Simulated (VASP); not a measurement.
# LuBRh3 (Pm-3m) in VASP: single point with LDA

Aim: the single point of LuBRh3 with LDA.

Everything below comes from runs of VASP 6.6.1. Logs are shortened: lines on timing, memory, paths and dates and some standing lists are left out, and cuts for length are marked.

**1. The cell of the first run**

Symmetry: Pm-3m, No. 221, cubic system. Conventional cell: a = 4.120 Å, b = 4.120 Å, c = 4.120 Å, α = 90.00°, β = 90.00°, γ = 90.00°. Lu (site symmetry m-3m) has 12 Rh at 2.91 Å and 8 B at 3.57 Å within 3.8 Å. B (site symmetry m-3m) has 6 Rh at 2.06 Å within 2.7 Å. Within 2.7 Å of Rh (site symmetry 4/mmm) lie 2 B at 2.06 Å.

**2. Single point, LDA**

INCAR reads:

```
SYSTEM = LuBRh3
  PREC = Accurate
  ENCUT = 520
  EDIFF = 1E-7
  ISMEAR = -1
  SIGMA = 0.1
  LREAL = .FALSE.
  LASPH = .TRUE.
  NELM = 80
  ALGO = Normal
  ISIF = 2
  LWAVE = .FALSE.
  LCHARG = .FALSE.
  GGA = CA
  NBANDS = 44
```

KPOINTS reads:

```
Automatic mesh
0
G
  6 6 6
  0 0 0
```

POSCAR reads:

```
LuBRh3
1.0
    4.1200000000      0.0000000000      0.0000000000
    0.0000000000      4.1200000000      0.0000000000
    0.0000000000      0.0000000000      4.1200000000
Lu B Rh
1 1 3
Direct
    0.0000000000      0.0000000000      0.0000000000
    0.5000000000      0.5000000000      0.5000000000
    0.0000000000      0.5000000000      0.5000000000
    0.5000000000      0.0000000000      0.5000000000
    0.5000000000      0.5000000000      0.0000000000
```

Potentials or basis: VASP PAW PBE potentials, release 64 (Lu, B, Rh_pv).

Run with:

```
cat potpaw_PBE.64/Lu/POTCAR potpaw_PBE.64/B/POTCAR potpaw_PBE.64/Rh_pv/POTCAR > POTCAR
mpirun -np 1 vasp_std > vasp.out
```

OUTCAR:

```text
SYSTEM = LuBRh3
   PREC = Accurate
   ENCUT = 520
   EDIFF = 1E-7
   ISMEAR = -1
   LREAL = .FALSE.
   LASPH = .TRUE.
   NELM = 80
   ISIF = 2
   GGA = CA

 ion  position               nearest neighbor table
   1  0.000  0.000  0.000-   3 2.91   4 2.91   5 2.91   3 2.91   4 2.91   3 2.91   5 2.91   3 2.91
                             4 2.91   5 2.91   4 2.91   5 2.91
   2  0.500  0.500  0.500-   3 2.06   4 2.06   5 2.06   5 2.06   4 2.06   3 2.06
   3  0.000  0.500  0.500-   2 2.06   2 2.06   4 2.91   5 2.91   1 2.91   5 2.91   1 2.91   4 2.91
                             1 2.91   1 2.91   4 2.91   5 2.91   5 2.91   4 2.91
   4  0.500  0.000  0.500-   2 2.06   2 2.06   3 2.91   5 2.91   1 2.91   5 2.91   1 2.91   3 2.91
                             5 2.91   5 2.91   1 2.91   3 2.91   1 2.91   3 2.91
   5  0.500  0.500  0.000-   2 2.06   2 2.06   3 2.91   4 2.91   1 2.91   3 2.91   4 2.91   1 2.91
                             4 2.91   4 2.91   1 2.91   3 2.91   3 2.91   1 2.91

  LATTYP: Found a simple cubic cell.
 ALAT       =     4.1200000000

  Lattice vectors:

 A1 = (   4.1200000000,   0.0000000000,   0.0000000000)
 A2 = (   0.0000000000,   4.1200000000,   0.0000000000)
 A3 = (   0.0000000000,   0.0000000000,   4.1200000000)

Analysis of symmetry for initial positions (statically):
=====================================================================
 Subroutine PRICEL returns:
 Original cell was already a primitive cell.

 Routine SETGRP: Setting up the symmetry group for a
 simple cubic supercell.

 Subroutine GETGRP returns: Found 48 space group operations
 (whereof 48 operations were pure point group operations)
 out of a pool of 48 trial point group operations.

The static configuration has the point symmetry O_h .

Analysis of symmetry for dynamics (positions and initial velocities):
=====================================================================
 Subroutine PRICEL returns:
 Original cell was already a primitive cell.

 Routine SETGRP: Setting up the symmetry group for a
 simple cubic supercell.

 Subroutine GETGRP returns: Found 48 space group operations
 (whereof 48 operations were pure point group operations)
 out of a pool of 48 trial point group operations.

The dynamic configuration has the point symmetry O_h .

 Subroutine INISYM returns: Found 48 space group operations
 (whereof 48 operations are pure point group operations),
 and found     1 'primitive' translations

[... 93 lines left out ...]
   ENCUT  =  520.0 eV  38.22 Ry    6.18 a.u.   7.66  7.66  7.66*2*pi/ulx,y,z
   NELM   =     80;   NELMIN=  2; NELMDL= -5     # of ELM steps
   EDIFF  = 0.1E-06   stopping-criterion for ELM
   LREAL  =      F    real-space projection
   EDIFFG = 0.1E-05   stopping-criterion for IOM
   NSW    =      0    number of steps for IOM
   IBRION =     -1    ionic relax: 0-MD 1-quasi-New 2-CG
   NFREE  =      0    steps in history (QN), initial steepest desc. (CG)
   ISIF   =      2    stress and relaxation
   ISYM   =      2    0-nonsym 1-usesym 2-fastsym
   POTIM  = 0.5000    time-step for ionic-motion
   TEBEG  =    0.0;   TEEND  =   0.0 temperature during run
   PSTRESS=    0.0 pullay stress
   NELECT =      73.0000    total number of electrons
   NUPDOWN=      -1.0000    fix difference up-down
   EMIN   =  10.00;   EMAX   =-10.00  energy-range for DOS
   EFERMI =   0.00;   METHOD = LEGACY
   ISMEAR =    -1;   SIGMA  =   0.10  broadening in eV -4-tet -1-fermi 0-gaus
   EFERMI_NEDOS =   21; number of points for ismear=-14 and -15
   IALGO  =     38    algorithm
   IMIX   =      4    mixing-type and parameters
     AMIX     =   0.40;   BMIX     =  1.00
     AMIX_MAG =   1.60;   BMIX_MAG =  1.00
  volume/ion in A,a.u.               =      13.99        94.39
  Fermi-wavevector in a.u.,A,eV,Ry     =   1.660677  3.138225 37.522812  2.757849
  Thomas-Fermi vector in A             =   2.747872
   LORBIT       =      0    0 simple, 1 ext, 2 COOP (PROOUT), +10 PAW based schemes
   GGA     = CA    functional components
   LHFCALC =     F    Hartree Fock is set to
   AEXX    =    0.0000 exact exchange contribution
   IVDW    =     0    specifies the selected vdW correction
   LEPSILON=     F    determine dielectric tensor
   LRPA    =     F    only Hartree local field effects (RPA)
 non-spin polarized calculation
  energy-cutoff  :      520.00
  volume of cell :       69.93
 maximum number of plane-waves:      1924
 NGX is ok and might be reduce to    32
   NGX = 15   NGY = 15   NGZ = 15

 number of electron      73.0000049 magnetization

 Free energy of the ion-electron system (eV)
  ---------------------------------------------------
  ext. energy  EPLUGINS =         0.00000000
  ---------------------------------------------------
  free energy    TOTEN  =       -42.72071142 eV

  energy without entropy =      -42.61965206  energy(sigma->0) =      -42.67018174

 E-fermi :   7.9965     XC(G=0): -13.5285

 val. band max:        7.9494919366   @ k =   0.1667   0.1667   0.0000
 cond. band min:       8.0646907511   @ k =   0.5000   0.3333   0.3333
 fundamental gap:      0.1151988145
 Fermi energy:         7.9965490281

 k-point     1 :       0.0000    0.0000    0.0000
  band No.  band energies     occupation
      1     -46.8230      2.00000
      2     -38.2997      2.00000
      3     -38.2997      2.00000
      4     -38.2997      2.00000
      5     -37.7596      2.00000
      6     -37.7596      2.00000
[... 929 lines left out ...]
     43      14.2148      0.00000
     44      14.2148      0.00000

------------------------ aborting loop because EDIFF is reached ----------------------------------------

  FORCE on cell =-STRESS in cart. coord.  units (eV):
  Direction    XX          YY          ZZ          XY          YZ          ZX
  --------------------------------------------------------------------------------------
  -------------------------------------------------------------------------------------
  Total       -1.7529571     -1.7529571     -1.7529571      0.0000000      0.0000000     -0.0000000
  in kB      -40.1596776    -40.1596776    -40.1596776      0.0000000      0.0000000     -0.0000000
  external PRESSURE =     -40.1596776 kB  Pullay stress =       0.0000000 kB

 VOLUME and BASIS-vectors are now :
 -----------------------------------------------------------------------------
  energy-cutoff  :      520.00
  volume of cell :       69.93
      direct lattice vectors                 reciprocal lattice vectors
     4.120000000  0.000000000  0.000000000     0.242718447  0.000000000  0.000000000
     0.000000000  4.120000000  0.000000000     0.000000000  0.242718447  0.000000000
     0.000000000  0.000000000  4.120000000     0.000000000  0.000000000  0.242718447

 POSITION                                       TOTAL-FORCE (eV/Angst)
 -----------------------------------------------------------------------------------
      0.00000      0.00000      0.00000         0.000000      0.000000      0.000000
      2.06000      2.06000      2.06000         0.000000      0.000000      0.000000
      0.00000      2.06000      2.06000         0.000000      0.000000      0.000000
      2.06000      0.00000      2.06000         0.000000      0.000000      0.000000
      2.06000      2.06000      0.00000         0.000000      0.000000      0.000000
 -----------------------------------------------------------------------------------
    total drift:                                0.000000     -0.000000     -0.000000

  FREE ENERGIE OF THE ION-ELECTRON SYSTEM (eV)
  ---------------------------------------------------
  free  energy   TOTEN  =       -42.7207114157 eV

  energy  without entropy=      -42.6196520623  energy(sigma->0) =      -42.67018174
```

OSZICAR:

```text
N       E                     dE             d eps       ncg     rms          rms(c)
DAV:   1     0.734151004267E+03    0.73415E+03   -0.38379E+04  2740   0.470E+03
DAV:   2     0.283490069246E+02   -0.70580E+03   -0.68599E+03  2156   0.856E+02
DAV:   3    -0.419549733916E+02   -0.70304E+02   -0.66829E+02  1884   0.167E+02
DAV:   4    -0.464121760229E+02   -0.44572E+01   -0.43896E+01  2616   0.391E+01
DAV:   5    -0.465841871465E+02   -0.17201E+00   -0.17161E+00  2404   0.609E+00    0.254E+01
DAV:   6    -0.432807848543E+02    0.33034E+01   -0.25028E+01  2100   0.330E+01    0.582E+00
DAV:   7    -0.427444464093E+02    0.53634E+00   -0.32555E+00  2508   0.497E+01    0.411E+00
DAV:   8    -0.427354952105E+02    0.89512E-02   -0.56430E-01  2324   0.451E+00    0.191E+00
DAV:   9    -0.427212854307E+02    0.14210E-01   -0.82735E-02  2672   0.316E+00    0.292E-01
DAV:  10    -0.427210395226E+02    0.24591E-03   -0.15256E-02  2528   0.171E+00    0.230E-01
DAV:  11    -0.427207049882E+02    0.33453E-03   -0.19604E-03  2612   0.806E-01    0.488E-02
DAV:  12    -0.427207182894E+02   -0.13301E-04   -0.20891E-04  2176   0.731E-02    0.223E-02
DAV:  13    -0.427207113827E+02    0.69068E-05   -0.31505E-05  2384   0.667E-02    0.247E-03
DAV:  14    -0.427207114014E+02   -0.18767E-07   -0.22099E-06  2388   0.161E-02    0.174E-03
DAV:  15    -0.427207114157E+02   -0.14297E-07   -0.85235E-08  1160   0.744E-03
   1 F= -.42720711E+02 E0= -.42670182E+02  d E =-.101059E+00
```

Run time: 61 s. Hardware: 1 thread of Intel Xeon Platinum 8259CL at 2.50GHz (Skylake/Cascade Lake), shared host; peak memory 0.2 GiB.

What came out:

```
Free energy            : -42.7207 eV
Pressure               : -4.0 GPa
Band gap on the k mesh : zero (an odd number of electrons rules out a gap without spin polarisation)
```

Levels at points of the mesh, in eV from the Fermi level:
| k point | band 34 | band 35 | band 36 | band 37 | band 38 | band 39 |
| --- | --- | --- | --- | --- | --- | --- |
| (0.00, 0.00, 0.00) | -0.70 | -0.70 | 0.33 | 0.33 | 0.33 | 0.33 |
| (0.50, 0.00, 0.00) | -1.16 | -1.16 | -0.74 | 0.33 | 2.02 | 2.02 |
| (0.50, 0.50, 0.00) | -1.45 | -1.19 | -0.76 | -0.64 | 1.64 | 1.64 |
| (0.50, 0.50, 0.50) | 0.16 | 0.16 | 0.16 | 1.34 | 1.34 | 1.34 |

Caveat: the cell stands under tension; the PAW data sets were made with another functional, which shifts forces and pressure a little; spin-orbit coupling is left out, which moves the levels of the heavy elements.

The gap in the log of VASP goes by the Fermi energy; the results here count the filled bands.